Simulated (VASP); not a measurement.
# LaS (Fm-3m) in VASP: a series of runs

The runs below take LaS through relaxation of cell and atoms, with PBE.

Program: VASP 6.6.1. These are calculated values, not measurements. Logs are shortened: lines on timing, memory, paths and dates and some standing lists are left out, and cuts for length are marked.

## 1. The crystal as given

Symmetry: Fm-3m, No. 225, cubic system. The conventional cell has a = 5.854 Å, b = 5.854 Å, c = 5.854 Å, α = 90.00°, β = 90.00°, γ = 90.00°. Around La (site symmetry m-3m) lie 6 S at 2.93 Å. S (site symmetry m-3m) has 6 La at 2.93 Å as nearest neighbours.

## 2. Relaxation of cell and atoms, PBE

File INCAR:

```
SYSTEM = LaS
PREC = Accurate
ENCUT = 600
EDIFF = 1E-6
ISMEAR = 1
SIGMA = 0.1
LREAL = .FALSE.
LASPH = .TRUE.
NELM = 80
ALGO = Normal
ISIF = 3
LWAVE = .FALSE.
LCHARG = .FALSE.
GGA = PE
IBRION = 2
NSW = 90
EDIFFG = -0.01
```

File KPOINTS:

```
Automatic mesh
0
G
  12 12 12
  0 0 0
```

File POSCAR:

```
LaS
1.0
    0.0000000000      2.9270000000      2.9270000000
    2.9270000000      0.0000000000      2.9270000000
    2.9270000000      2.9270000000      0.0000000000
La S
1 1
Direct
    0.0000000000      0.0000000000      0.0000000000
    0.5000000000      0.5000000000      0.5000000000
```

Potentials or basis: VASP PAW PBE potentials, release 64 (La, S).

The run is started by

```
> cat potpaw_PBE.64/La/POTCAR potpaw_PBE.64/S/POTCAR > POTCAR
> mpirun -np 1 vasp_std > vasp.out
```

OUTCAR:

```text
SYSTEM = LaS
   PREC = Accurate
   ENCUT = 600
   EDIFF = 1E-6
   ISMEAR = 1
   LREAL = .FALSE.
   LASPH = .TRUE.
   NELM = 80
   ISIF = 3
   GGA = PE
   IBRION = 2
   NSW = 90
   EDIFFG = -0.01

 ion  position               nearest neighbor table
   1  0.000  0.000  0.000-   2 2.93   2 2.93   2 2.93   2 2.93   2 2.93   2 2.93
   2  0.500  0.500  0.500-   1 2.93   1 2.93   1 2.93   1 2.93   1 2.93   1 2.93

  LATTYP: Found a face centered cubic cell.
 ALAT       =     5.8540000000

  Lattice vectors:

 A1 = (   0.0000000000,   2.9270000000,   2.9270000000)
 A2 = (   2.9270000000,   0.0000000000,   2.9270000000)
 A3 = (   2.9270000000,   2.9270000000,   0.0000000000)

Analysis of symmetry for initial positions (statically):
=====================================================================
 Subroutine PRICEL returns:
 Original cell was already a primitive cell.

 Routine SETGRP: Setting up the symmetry group for a
 face centered cubic supercell.

 Subroutine GETGRP returns: Found 48 space group operations
 (whereof 48 operations were pure point group operations)
 out of a pool of 48 trial point group operations.

The static configuration has the point symmetry O_h .

Analysis of symmetry for dynamics (positions and initial velocities):
=====================================================================
 Subroutine PRICEL returns:
 Original cell was already a primitive cell.

 Routine SETGRP: Setting up the symmetry group for a
 face centered cubic supercell.

 Subroutine GETGRP returns: Found 48 space group operations
 (whereof 48 operations were pure point group operations)
 out of a pool of 48 trial point group operations.

The dynamic configuration has the point symmetry O_h .

 Subroutine INISYM returns: Found 48 space group operations
 (whereof 48 operations are pure point group operations),
 and found     1 'primitive' translations

----------------------------------------------------------------------------------------

                                     Primitive cell

  volume of cell :      50.1531

  direct lattice vectors                    reciprocal lattice vectors
     0.000000000  2.927000000  2.927000000    -0.170823369  0.170823369  0.170823369
     2.927000000  0.000000000  2.927000000     0.170823369 -0.170823369  0.170823369
     2.927000000  2.927000000  0.000000000     0.170823369  0.170823369 -0.170823369

  length of vectors
     4.139403097  4.139403097  4.139403097     0.295874754  0.295874754  0.295874754

  position of ions in fractional coordinates (direct lattice)
     0.000000000  0.000000000  0.000000000
     0.500000000  0.500000000  0.500000000

  ion indices of the primitive-cell ions
   primitive index   ion index
                 1           1
                 2           2

----------------------------------------------------------------------------------------

 KPOINTS: Automatic mesh

Automatic generation of k-mesh.
 Grid dimensions read from file:
 generate k-points for:   12   12   12

 Generating k-lattice:

  Cartesian coordinates                     Fractional coordinates (reciprocal lattice)
    -0.014235281  0.014235281  0.014235281     0.083333333  0.000000000  0.000000000
     0.014235281 -0.014235281  0.014235281     0.000000000  0.083333333  0.000000000
     0.014235281  0.014235281 -0.014235281     0.000000000  0.000000000  0.083333333

  Length of vectors
     0.024656229  0.024656229  0.024656229

  Shift w.r.t. Gamma in fractional coordinates (k-lattice)
     0.000000000  0.000000000  0.000000000

 Subroutine IBZKPT returns following result:
 ===========================================

 Found     72 irreducible k-points:

 Following reciprocal coordinates:
            Coordinates               Weight
  0.000000  0.000000  0.000000      1.000000
  0.083333  0.000000  0.000000      8.000000
  0.166667  0.000000  0.000000      8.000000
  0.250000  0.000000  0.000000      8.000000
  0.333333  0.000000  0.000000      8.000000
  0.416667  0.000000  0.000000      8.000000
[... 16 lines left out ...]
  0.500000  0.166667  0.000000     24.000000
 -0.416667  0.166667  0.000000     24.000000
 [... further k-points ...]
   k-points           NKPTS =     72   k-points in BZ     NKDIM =     72   number of bands    NBANDS=     12
   number of dos      NEDOS =    301   number of ions     NIONS =      2
   total plane-waves  NPLWV =  46656
   dimension x,y,z NGX =    36 NGY =   36 NGZ =   36
   dimension x,y,z NGXF=    72 NGYF=   72 NGZF=   72
   ions per type =               1   1
   NGX,Y,Z   is equivalent  to a cutoff of  14.46, 14.46, 14.46 a.u.
   NGXF,Y,Z  is equivalent  to a cutoff of  28.92, 28.92, 28.92 a.u.
 SYSTEM =  LaS
   PREC   = accura    normal or accurate (medium, high low for compatibility)
   ISTART =      0    job   : 0-new  1-cont  2-samecut
   ICHARG =      2    charge: 1-file 2-atom 10-const
   ISPIN  =      1    spin polarized calculation?
   LNONCOLLINEAR =      F non collinear calculations
   LSORBIT =      F    spin-orbit coupling
   LASPH  =      T    aspherical Exc in radial PAW
   ENCUT  =  600.0 eV  44.10 Ry    6.64 a.u.   8.27  8.27  8.27*2*pi/ulx,y,z
   NELM   =     80;   NELMIN=  2; NELMDL= -5     # of ELM steps
   EDIFF  = 0.1E-05   stopping-criterion for ELM
   LREAL  =      F    real-space projection
   EDIFFG = -.1E-01   stopping-criterion for IOM
   NSW    =     90    number of steps for IOM
   IBRION =      2    ionic relax: 0-MD 1-quasi-New 2-CG
   NFREE  =      1    steps in history (QN), initial steepest desc. (CG)
   ISIF   =      3    stress and relaxation
   ISYM   =      2    0-nonsym 1-usesym 2-fastsym
   POTIM  = 0.5000    time-step for ionic-motion
   TEBEG  =    0.0;   TEEND  =   0.0 temperature during run
   PSTRESS=    0.0 pullay stress
   NELECT =      17.0000    total number of electrons
   NUPDOWN=      -1.0000    fix difference up-down
   EMIN   =  10.00;   EMAX   =-10.00  energy-range for DOS
   EFERMI =   0.00;   METHOD = LEGACY
   ISMEAR =     1;   SIGMA  =   0.10  broadening in eV -4-tet -1-fermi 0-gaus
   EFERMI_NEDOS =   21; number of points for ismear=-14 and -15
   IALGO  =     38    algorithm
   IMIX   =      4    mixing-type and parameters
     AMIX     =   0.40;   BMIX     =  1.00
     AMIX_MAG =   1.60;   BMIX_MAG =  1.00
  volume/ion in A,a.u.               =      25.08       169.23
  Fermi-wavevector in a.u.,A,eV,Ry     =   1.141454  2.157035 17.727265  1.302917
  Thomas-Fermi vector in A             =   2.278154
   LORBIT       =      0    0 simple, 1 ext, 2 COOP (PROOUT), +10 PAW based schemes
   GGA     = PE    functional components
   LHFCALC =     F    Hartree Fock is set to
   AEXX    =    0.0000 exact exchange contribution
   IVDW    =     0    specifies the selected vdW correction
   LEPSILON=     F    determine dielectric tensor
   LRPA    =     F    only Hartree local field effects (RPA)
 conjugate gradient relaxation of ions
 non-spin polarized calculation
 Methfessel and Paxton  Order N= 1 SIGMA  =   0.10
  energy-cutoff  :      600.00
  volume of cell :       50.15
 maximum number of plane-waves:      1700
 NGX is ok and might be reduce to    36
   NGX = 17   NGY = 17   NGZ = 17

--------------------------------------- Ionic step        1  -------------------------------------------

 number of electron      17.0000000 magnetization

 Free energy of the ion-electron system (eV)
  ---------------------------------------------------
  ext. energy  EPLUGINS =         0.00000000
  ---------------------------------------------------
  free energy    TOTEN  =       -13.34883159 eV

  energy without entropy =      -13.34948465  energy(sigma->0) =      -13.34904927

------------------------ aborting loop because EDIFF is reached ----------------------------------------

  FORCE on cell =-STRESS in cart. coord.  units (eV):
  Direction    XX          YY          ZZ          XY          YZ          ZX
  --------------------------------------------------------------------------------------
  -------------------------------------------------------------------------------------
  Total        0.3148468      0.3148468      0.3148468     -0.0000000      0.0000000      0.0000000
  in kB       10.0580003     10.0580003     10.0580003     -0.0000000      0.0000000      0.0000000
  external PRESSURE =      10.0580003 kB  Pullay stress =       0.0000000 kB
[... 21 lines left out ...]
  energy  without entropy=      -13.3494846458  energy(sigma->0) =      -13.34904927

--------------------------------------- Ionic step        2  -------------------------------------------

 number of electron      17.0000000 magnetization

 E-fermi :   8.7203     XC(G=0):  -9.9807

 val. band max:        8.7108966949   @ k =  -0.3333   0.4167   0.1667
 cond. band min:       8.7676507195   @ k =  -0.0833   0.0833   0.0000
 fundamental gap:      0.0567540246
 Fermi energy:         8.7202801302

 k-point     1 :       0.0000    0.0000    0.0000
  band No.  band energies     occupation
      1     -24.4595      2.00000
      2      -7.9738      2.00000
      3      -7.9738      2.00000
      4      -7.9738      2.00000
      5      -5.1867      2.00000
      6       5.4263      2.00000
      7       5.4263      2.00000
      8       5.4263      2.00000
      9       8.9119     -0.02077
     10       8.9119     -0.02077
     11       8.9119     -0.02077
     12       9.9090     -0.00000
[... 378 lines left out ...]
  energy  without entropy=      -13.3500260801  energy(sigma->0) =      -13.34956866

--------------------------------------- Ionic step        3  -------------------------------------------

 number of electron      17.0000000 magnetization

 Free energy of the ion-electron system (eV)
  ---------------------------------------------------
  ext. energy  EPLUGINS =         0.00000000
  ---------------------------------------------------
  free energy    TOTEN  =       -13.35074263 eV

  energy without entropy =      -13.35141496  energy(sigma->0) =      -13.35096674

 E-fermi :   8.8204     XC(G=0): -10.0275

 val. band max:        8.8114312526   @ k =  -0.3333   0.4167   0.1667
 cond. band min:       8.8657477429   @ k =  -0.0833   0.0833   0.0000
 fundamental gap:      0.0543164903
 Fermi energy:         8.8203716472

 k-point     1 :       0.0000    0.0000    0.0000
  band No.  band energies     occupation
      1     -24.3239      2.00000
      2      -7.8353      2.00000
      3      -7.8353      2.00000
      4      -7.8353      2.00000
      5      -5.1033      2.00000
      6       5.5255      2.00000
      7       5.5255      2.00000
      8       5.5255      2.00000
      9       9.0102     -0.02187
     10       9.0102     -0.02187
     11       9.0102     -0.02187
     12       9.9666     -0.00000
[... 374 lines left out ...]
  FREE ENERGIE OF THE ION-ELECTRON SYSTEM (eV)
  ---------------------------------------------------
  free  energy   TOTEN  =       -13.3507426342 eV

  energy  without entropy=      -13.3514149604  energy(sigma->0) =      -13.35096674

 reached required accuracy - stopping structural energy minimisation
```

It took 54 s on 1 thread of Intel Xeon 6975P-C (Granite Rapids), shared host; peak memory 0.27 GiB.

What came out:

```yaml
Free_energy: -13.3507 eV
Relaxed_volume: 25.38 Å³/atom
Relaxed_cell: a = 4.156 Å, b = 4.156 Å, c = 4.156 Å, α = 60.00°, β = 60.00°, γ = 60.00°
Space_group_after_relaxing_to_0.05_Å: Fm-3m (No. 225)
Energy_gained_by_relaxing: 1.0 meV/atom
Ionic_steps: 3
Pressure_after_relaxing: 0.0 GPa
Band_gap_on_the_k_mesh: none (metal or under the smearing width)
```

Step by step:
```tsv
step	energy change (eV)	largest force (eV/Å)	pressure (GPa)	volume (Å³)
1	0.0000	0.0000	1.01	50.15
2	-0.0005	0.0000	-0.83	51.30
3	-0.0019	0.0000	0.01	50.77
```

Final structure:
```yaml
crystal:
  lattice:
    - [0.00000, 2.93893, 2.93893]
    - [2.93893, 0.00000, 2.93893]
    - [2.93893, 2.93893, 0.00000]
  atoms:
    - { symbol: La, position: [0.00000, 0.00000, 0.00000] }
    - { symbol: S, position: [0.50000, 0.50000, 0.50000] }
```

(Continued in part 2 of 2.)
